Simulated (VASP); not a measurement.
# VASP on TlCrF3: levels and jobs varied

Aim: see what TlCrF3 gives as the level of theory, the job and the settings change. The steps: rough relaxation of the start cell, second relaxation, reference run, relaxing cell and atoms (revPBE + D3, atoms displaced), bands along the symmetry lines (BEEF-vdW + SOC, atoms displaced), changed input, elastic tensor by finite strains (BLYP + D2), self-consistent run (PBE + rVV10 + U, through ASE) and single point with fields (r2SCAN + U). The cell is invented: it takes the structure of a Materials Project entry for KCrF3 (space group 123 there), with some of its atoms replaced by other elements, volume scaled by an estimate. It may not be a known or stable phase.

Program: VASP 6.6.1. Level of theory: PBE, spin-polarised from a ferromagnetic start (one magnetic atom a cell); plane waves and PAW (Tl_d, Cr_pv, F), in the first sound run; inputs show where later runs differ. Results are calculated unless marked as measured.

### Step 1. Starting point

Before any relaxation, the start is as follows. Symmetry: P4/mmm, No. 123, tetragonal system. The conventional cell has a = 4.016 Å, b = 4.016 Å, c = 4.514 Å, α = 90.00°, β = 90.00°, γ = 90.00°. Tl has 4 F at 2.84 Å nearest. Nearest to Cr lie 6 F at 2.01 to 2.26 Å. F has 2 Cr at 2.26 Å nearest. Nearest to F lie 2 Cr at 2.01 Å. It derives from KCrF3. it takes the structure of a Materials Project entry for KCrF3 (space group 123 there), with some of its atoms replaced by other elements, volume scaled by an estimate. Farther neighbours and most contacts between anions are not listed.

### Step 2. Rough relaxation of the start cell

The start is only an estimate, so a cheap relaxation brings it near a minimum before any careful run. PBE, the usual starting point, adds the gradient of the density.

INCAR reads:

```
SYSTEM = TlCrF3
PREC = Normal
ENCUT = 520
EDIFF = 1E-05
NELM = 60
ISMEAR = -1
SIGMA = 0.05
LREAL = .FALSE.
ALGO = Fast
GGA = PE
NBANDS = 31
ISPIN = 2
MAGMOM = 0 3 0 0 0
LMAXMIX = 4
LORBIT = 11
LWAVE = .FALSE.
LCHARG = .FALSE.
KPAR = 2
IBRION = 2
NSW = 40
ISIF = 3
EDIFFG = -0.04
```

POSCAR reads:

```
TlCrF3
1.0
    4.0161750000      0.0000000000      0.0000000000
    0.0000000000      4.0161750000      0.0000000000
    0.0000000000      0.0000000000      4.5136110000
Tl Cr F
1 1 3
Direct
    0.5000000000      0.5000000000      0.5000000000
    0.0000000000      0.0000000000      0.0000000000
    0.0000000000      0.0000000000      0.5000000000
    0.0000000000      0.5000000000      0.0000000000
    0.5000000000      0.0000000000      0.0000000000
```

KPOINTS reads:

```
Automatic mesh
0
Gamma
4 4 4
0 0 0
```

Potentials, in the order of the species: Tl_d, Cr_pv and F (PBE family, release 64).

On the command line:

```
$ mpirun -np 2 vasp_std
```

The program printed:

```text
[banner, memory and clock lines left out]
running    2 mpi-ranks, on    1 nodes
 distrk:  each k-point on    1 cores,    2 groups
 distr:  one band on    1 cores,    1 groups

 POSCAR found type information on POSCAR TlCrF
 POSCAR found :  3 types and       5 ions
 LDA part: xc-table for (Slater+PW92), standard interpolation
 POSCAR, INCAR and KPOINTS ok, starting setup
 FFT: planning ... GRIDC
 FFT: planning ... GRID_SOFT
 FFT: planning ... GRID
 WAVECAR not read
 entering main loop
       N       E                     dE             d eps       ncg     rms          rms(c)
DAV:   1     0.444891471010E+03    0.44489E+03   -0.25129E+04  2232   0.150E+03
DAV:   2    -0.101533258758E+01   -0.44591E+03   -0.42408E+03  2523   0.421E+02
DAV:   3    -0.297519063752E+02   -0.28737E+02   -0.28469E+02  2561   0.113E+02
DAV:   4    -0.301046634548E+02   -0.35276E+00   -0.35238E+00  2564   0.133E+01
DAV:   5    -0.301108697524E+02   -0.62063E-02   -0.62034E-02  2719   0.173E+00    0.158E+01
RMM:   6    -0.277598456156E+02    0.23510E+01   -0.16827E+01  2287   0.232E+01    0.155E+01
RMM:   7    -0.274387959415E+02    0.32105E+00   -0.17758E+00  2233   0.844E+00    0.840E+00
RMM:   8    -0.273720636624E+02    0.66732E-01   -0.27642E-01  2247   0.302E+00    0.432E+00
RMM:   9    -0.273523602574E+02    0.19703E-01   -0.12818E-01  2239   0.224E+00    0.112E+00
RMM:  10    -0.273515239247E+02    0.83633E-03   -0.41860E-02  2265   0.132E+00    0.506E-01
RMM:  11    -0.273525219417E+02   -0.99802E-03   -0.54135E-03  2270   0.512E-01    0.147E-01
RMM:  12    -0.273528719050E+02   -0.34996E-03   -0.10017E-03  2349   0.213E-01    0.696E-02
RMM:  13    -0.273529595976E+02   -0.87693E-04   -0.28071E-04  2230   0.964E-02    0.535E-02
RMM:  14    -0.273530013275E+02   -0.41730E-04   -0.75335E-05  1819   0.472E-02    0.330E-02
RMM:  15    -0.273530177460E+02   -0.16419E-04   -0.30262E-05  1519   0.321E-02    0.107E-02
RMM:  16    -0.273530186936E+02   -0.94751E-06   -0.76261E-06  1329   0.121E-02
   1 F= -.27353019E+02 E0= -.27348914E+02  d E =-.273530E+02  mag=     3.9995
 curvature:   0.00 expect dE= 0.000E+00 dE for cont linesearch  0.000E+00
 trial: gam= 0.00000 g(F)=  0.000E+00 g(S)=  0.209E+00 ort = 0.000E+00 (trialstep = 0.100E+01)
 search vector abs. value=  0.209E+00
 bond charge predicted
       N       E                     dE             d eps       ncg     rms          rms(c)
DAV:   1    -0.300859828647E+02   -0.27330E+01   -0.59257E+01  2400   0.636E+01    0.131E+01
RMM:   2    -0.275924648365E+02    0.24935E+01   -0.65467E+00  2233   0.172E+01    0.671E+00
RMM:   3    -0.274834430373E+02    0.10902E+00   -0.10624E+00  2234   0.695E+00    0.329E+00
RMM:   4    -0.274604910914E+02    0.22952E-01   -0.11759E-01  2283   0.224E+00    0.189E+00
RMM:   5    -0.274478870680E+02    0.12604E-01   -0.29931E-02  2240   0.129E+00    0.905E-01
RMM:   6    -0.274466917117E+02    0.11954E-02   -0.94645E-03  2272   0.709E-01    0.271E-01
RMM:   7    -0.274466359443E+02    0.55767E-04   -0.23148E-03  2278   0.319E-01    0.111E-01
RMM:   8    -0.274466731666E+02   -0.37222E-04   -0.37116E-04  2257   0.141E-01    0.395E-02
RMM:   9    -0.274466743113E+02   -0.11448E-05   -0.71091E-05  1907   0.616E-02
   2 F= -.27446674E+02 E0= -.27441504E+02  d E =-.936556E-01  mag=     4.0000
[...]
3 F= -.27447086E+02 E0= -.27441996E+02  d E =-.940678E-01  mag=     4.0000
[...]
4 F= -.27454617E+02 E0= -.27449212E+02  d E =-.753021E-02  mag=     4.0000
[...]
5 F= -.27469415E+02 E0= -.27462767E+02  d E =-.223285E-01  mag=     4.0000
[...]
6 F= -.27461414E+02 E0= -.27450898E+02  d E =-.143280E-01  mag=     3.9998
[...]
7 F= -.27471792E+02 E0= -.27462987E+02  d E =-.247053E-01  mag=     3.9999
 curvature:  -1.02 expect dE=-0.133E-02 dE for cont linesearch -0.117E-04
 ZBRENT: interpolating
 opt :   5.8416  next Energy=   -27.471826 (dE=-0.247E-01)
 bond charge predicted
       N       E                     dE             d eps       ncg     rms          rms(c)
DAV:   1    -0.274733643611E+02   -0.15761E-02   -0.77681E-02  2372   0.198E+00    0.352E-01
RMM:   2    -0.274719897631E+02    0.13746E-02   -0.14999E-03  2245   0.285E-01    0.208E-01
RMM:   3    -0.274719209286E+02    0.68835E-04   -0.41294E-04  2234   0.136E-01    0.126E-01
RMM:   4    -0.274718905409E+02    0.30388E-04   -0.81849E-05  2085   0.685E-02    0.835E-02
RMM:   5    -0.274718537653E+02    0.36776E-04   -0.26656E-05  1530   0.366E-02    0.402E-02
RMM:   6    -0.274718430489E+02    0.10716E-04   -0.15254E-05  1371   0.268E-02    0.124E-02
RMM:   7    -0.274718424668E+02    0.58206E-06   -0.33482E-06  1191   0.142E-02
   8 F= -.27471842E+02 E0= -.27463290E+02  d E =-.247560E-01  mag=     3.9999
 curvature:  -2.96 expect dE=-0.268E-02 dE for cont linesearch -0.475E-05
 trial: gam= 0.18415 g(F)=  0.127E-62 g(S)=  0.906E-03 ort =-0.116E-03 (trialstep = 0.196E+01)
 search vector abs. value=  0.115E-02
 reached required accuracy - stopping structural energy minimisation
```

Wall time 43 s (2 MPI ranks of Intel Xeon 6975P-C (Granite Rapids), shared host); peak memory 0.39 GiB.

The logs omit lines about the potential files and the build; timing stands in the text.

From OUTCAR (step 2):

```text
ion  position               nearest neighbor table
   1  0.500  0.500  0.500-   3 2.84   3 2.84   3 2.84   3 2.84   5 3.02   4 3.02   5 3.02   5 3.02
                             5 3.02   4 3.02   4 3.02   4 3.02   2 3.63   2 3.63   2 3.63   2 3.63
   2  0.000  0.000  0.000-   4 2.01   5 2.01   4 2.01   5 2.01   3 2.26   3 2.26   1 3.63   1 3.63
                             1 3.63   1 3.63   1 3.63   1 3.63   1 3.63   1 3.63
   3  0.000  0.000  0.500-   2 2.26   2 2.26   1 2.84   1 2.84   1 2.84   1 2.84
   4  0.000  0.500  0.000-   2 2.01   2 2.01   1 3.02   1 3.02   1 3.02   1 3.02
   5  0.500  0.000  0.000-   2 2.01   2 2.01   1 3.02   1 3.02   1 3.02   1 3.02

  LATTYP: Found a simple tetragonal cell.
 ALAT       =     4.0161750000
 C/A-ratio  =     1.1238581486

 Subroutine GETGRP returns: Found 16 space group operations
 (whereof 16 operations were pure point group operations)

The static configuration has the point symmetry D_4h.

 Found     18 irreducible k-points:

   k-points           NKPTS =     18   k-points in BZ     NKDIM =     18   number of bands    NBANDS=     31

   dimension x,y,z NGX =    24 NGY =   24 NGZ =   28
   dimension x,y,z NGXF=    48 NGYF=   48 NGZF=   56

   ENCUT  =  520.0 eV  38.22 Ry    6.18 a.u.   7.47  7.47  8.39*2*pi/ulx,y,z

   NELECT =      46.0000    total number of electrons

 k-points in reciprocal lattice and weights: Automatic mesh
   0.00000000  0.00000000  0.00000000       0.016
   0.25000000  0.00000000  0.00000000       0.062
   0.50000000  0.00000000  0.00000000       0.031
   0.25000000  0.25000000  0.00000000       0.062
   0.50000000  0.25000000  0.00000000       0.062
   0.50000000  0.50000000  0.00000000       0.016
   0.00000000  0.00000000  0.25000000       0.031
   0.25000000  0.00000000  0.25000000       0.125
   0.50000000  0.00000000  0.25000000       0.062
[...]
0.50000000  0.25000000  0.50000000       0.062
   0.50000000  0.50000000  0.50000000       0.016

 average (electrostatic) potential at core
       1 -84.9007       2 -71.0029       3 -75.6083       4 -75.8773       5 -75.8773

 E-fermi :   5.4569

 spin component 1
 k-point     1 :       0.0000    0.0000    0.0000
  band No.  band energies     occupation
    ...
     22       3.5380      1.00000
     23       3.6268      1.00000
     24       3.6268      1.00000
     25       4.5459      1.00000
     26       4.6049      1.00000
     27       9.7051      0.00000
     28       9.7071      0.00000
     29      10.0755      0.00000
     30      10.0755      0.00000
     31      10.9176      0.00000

 k-point     2 :       0.2500    0.0000    0.0000
  band No.  band energies     occupation
    ...
     22       3.6267      1.00000
     23       3.8153      1.00000
     24       3.9019      1.00000
     25       4.5606      1.00000
     26       5.0814      0.99945
     27       7.5620      0.00000
     28       9.6323      0.00000
     29       9.9753      0.00000
     30      10.8908      0.00000
     31      11.0928      0.00000

 k-point     3 :       0.5000    0.0000    0.0000
  band No.  band energies     occupation
    ...
     22       3.6266      1.00000
     23       4.0770      1.00000
     24       4.1622      1.00000
     25       4.5508      1.00000
     26       4.9906      0.99991
     27       6.5159      0.00000
     28       9.5613      0.00000
     29       9.8745      0.00000
     30      10.9108      0.00000
     31      12.4339      0.00000

 k-point     4 :       0.2500    0.2500    0.0000
  band No.  band energies     occupation
    ...
     21       1.0299      1.00000
     22       3.8931      1.00000
     23       3.9196      1.00000
     24       4.0280      1.00000
     25       4.7353      1.00000
     26       5.5594      0.11404
     27       7.5176      0.00000
     28       8.2814      0.00000
     29       9.4889      0.00000
     30      10.9096      0.00000
    ...

 k-point     5 :       0.5000    0.2500    0.0000
  band No.  band energies     occupation
    ...
     21       1.4225      1.00000
     22       3.9110      1.00000
     23       4.1722      1.00000
     24       4.2500      1.00000
     25       4.7507      1.00000
     26       5.8297      0.00058
     27       6.8246      0.00000
     28       8.2970      0.00000
     29       9.3434      0.00000
     30      10.9110      0.00000
    ...

 k-point     6 :       0.5000    0.5000    0.0000
  band No.  band energies     occupation
    ...
     21       1.2702      1.00000
     22       4.1829      1.00000
     23       4.1829      1.00000
     24       4.4431      1.00000
     25       4.8665      0.99999
     26       6.5873      0.00000
     27       7.2652      0.00000
     28       7.2652      0.00000
     29       9.1239      0.00000
     30      10.9107      0.00000
    ...

  Total        0.1947786      0.1947786      0.1341710      0.0000000     -0.0000000      0.0000000
  in kB        4.0934728      4.0934728      2.8197417      0.0000000     -0.0000000      0.0000000
  external PRESSURE =       3.6688957 kB  Pullay stress =       0.0000000 kB

  energy-cutoff  :      520.00
  volume of cell :       76.24
      direct lattice vectors                 reciprocal lattice vectors
     4.193390543  0.000000000 -0.000000000     0.238470514  0.000000000  0.000000000
     0.000000000  4.193390543  0.000000000     0.000000000  0.238470514  0.000000000
     0.000000000 -0.000000000  4.335402178     0.000000000  0.000000000  0.230659108

 POSITION                                       TOTAL-FORCE (eV/Angst)
 -----------------------------------------------------------------------------------
      2.09670      2.09670      2.16770         0.000000     -0.000000      0.000000
      0.00000      0.00000      0.00000         0.000000     -0.000000      0.000000
      0.00000     -0.00000      2.16770         0.000000     -0.000000      0.000000
      0.00000      2.09670      0.00000         0.000000      0.000000      0.000000
      2.09670      0.00000     -0.00000         0.000000     -0.000000      0.000000
 -----------------------------------------------------------------------------------
    total drift:                                0.000000      0.000000     -0.000000

  FREE ENERGIE OF THE ION-ELECTRON SYSTEM (eV)
  ---------------------------------------------------
  free  energy   TOTEN  =       -27.4718424668 eV

  energy  without entropy=      -27.4547372590  energy(sigma->0) =      -27.46328986

 reached required accuracy - stopping structural energy minimisation

 total charge
# of ion       s       p       d       tot
------------------------------------------
    1        1.337   0.088   9.678  11.102
    2        0.162   6.145   4.094  10.402
    3        1.742   4.328   0.000   6.071
    4        1.741   4.342   0.000   6.082
    5        1.741   4.342   0.000   6.082
--------------------------------------------------
tot          6.723  19.244  13.772  39.739

 magnetization (x)
# of ion       s       p       d       tot
------------------------------------------
    1       -0.000   0.007   0.001   0.008
    2        0.029   0.019   3.646   3.694
    3        0.006   0.011   0.000   0.017
    4        0.005   0.009   0.000   0.014
    5        0.005   0.009   0.000   0.014
--------------------------------------------------
tot          0.045   0.055   3.647   3.747

[... 6 further parts left out ...]
```

The cell holds one magnetic atom, so no antiferromagnetic order fits into it. The k-mesh is coarse for a metal. LASPH is off, so gradient terms of the non-spherical density inside the spheres are left out; for open d or f shells this can shift gaps and moments. This relaxation is a rough one on cheap settings, only to bring the start near its minimum. Oxides and halides of Cr are often magnetic insulators, and a metal at this level, without U or exact exchange, may be an artefact. The run keeps the 16 symmetry operations of its start, so it cannot find a distortion of lower symmetry.

Step by step:

```tsv
step	energy less that of the first step (eV)	largest force (eV/Å)	pressure (GPa)	volume (Å³)
1	0.0000	0.0000	5.45	72.80
2	-0.0937	0.0000	-0.79	78.14
3	-0.0941	0.0000	-0.40	77.76
4	-0.1016	0.0000	-0.33	77.52
5	-0.1164	0.0000	-0.01	76.75
6	-0.1084	0.0000	1.36	75.07
7	-0.1188	0.0000	0.44	76.18
8	-0.1188	0.0000	0.37	76.24
```

```tsv
conventional cell, symmetrised	before	after	change
a (Å)	4.016	4.193	+4.4 %
b (Å)	4.016	4.193	+4.4 %
c (Å)	4.514	4.335	-3.9 %
volume (Å³/atom)	14.56	15.25	+4.7 %
```

The relaxed structure:

```xyz
5
Lattice="4.1934 0.0000 0.0000 0.0000 4.1934 0.0000 0.0000 0.0000 4.3354" Properties=species:S:1:pos:R:3 pbc="T T T"
Tl    2.0967    2.0967    2.1677
Cr    0.0000    0.0000    0.0000
F     0.0000    0.0000    2.1677
F     0.0000    2.0967    0.0000
F     2.0967    0.0000    0.0000
```

Numbers from this step:

- electrons: 46
- bands: 31
- irreducible k-points: 18
- symmetry operations: 16
- free energy (TOTEN): -27.47 eV
- energy at zero smearing: -27.46 eV
- Fermi energy: 5.457 eV
- pressure: 0.3669 GPa
- moment of the cell, from the last line of the log: 4.000 μB
- metallic: yes
- SCF cycles over all ionic steps: 74

Spin moment in the PAW sphere by atom:

```tsv
atom	spin moment in the PAW sphere (μB)
Tl1	0.01
Cr2	3.69
F3	0.02
F4	0.01
F5	0.01
```

It ends with forces that vanish by symmetry and a pressure of 0.37 GPa.

(Part 1 of 7 ends here.)

[Lines on the potential files, build, host, timing and source positions are cut from VASP's logs without a mark.]

[Logs are printed without paths, hosts, clocks, repeated set-up lines and the standing remarks that a program may print on its own settings, such as how far it seeks lower states.]

[Hosts, paths, dates, database ids (printed as entryN), source tags and the programs' standing remarks are cut or masked in the printed files.]

[A measured line is paired with the nearest computed mode of its activity, which favours agreement.]

[In band tables of VASP the shares of atoms and orbitals are scaled to a sum of 1 inside the atoms' spheres.]
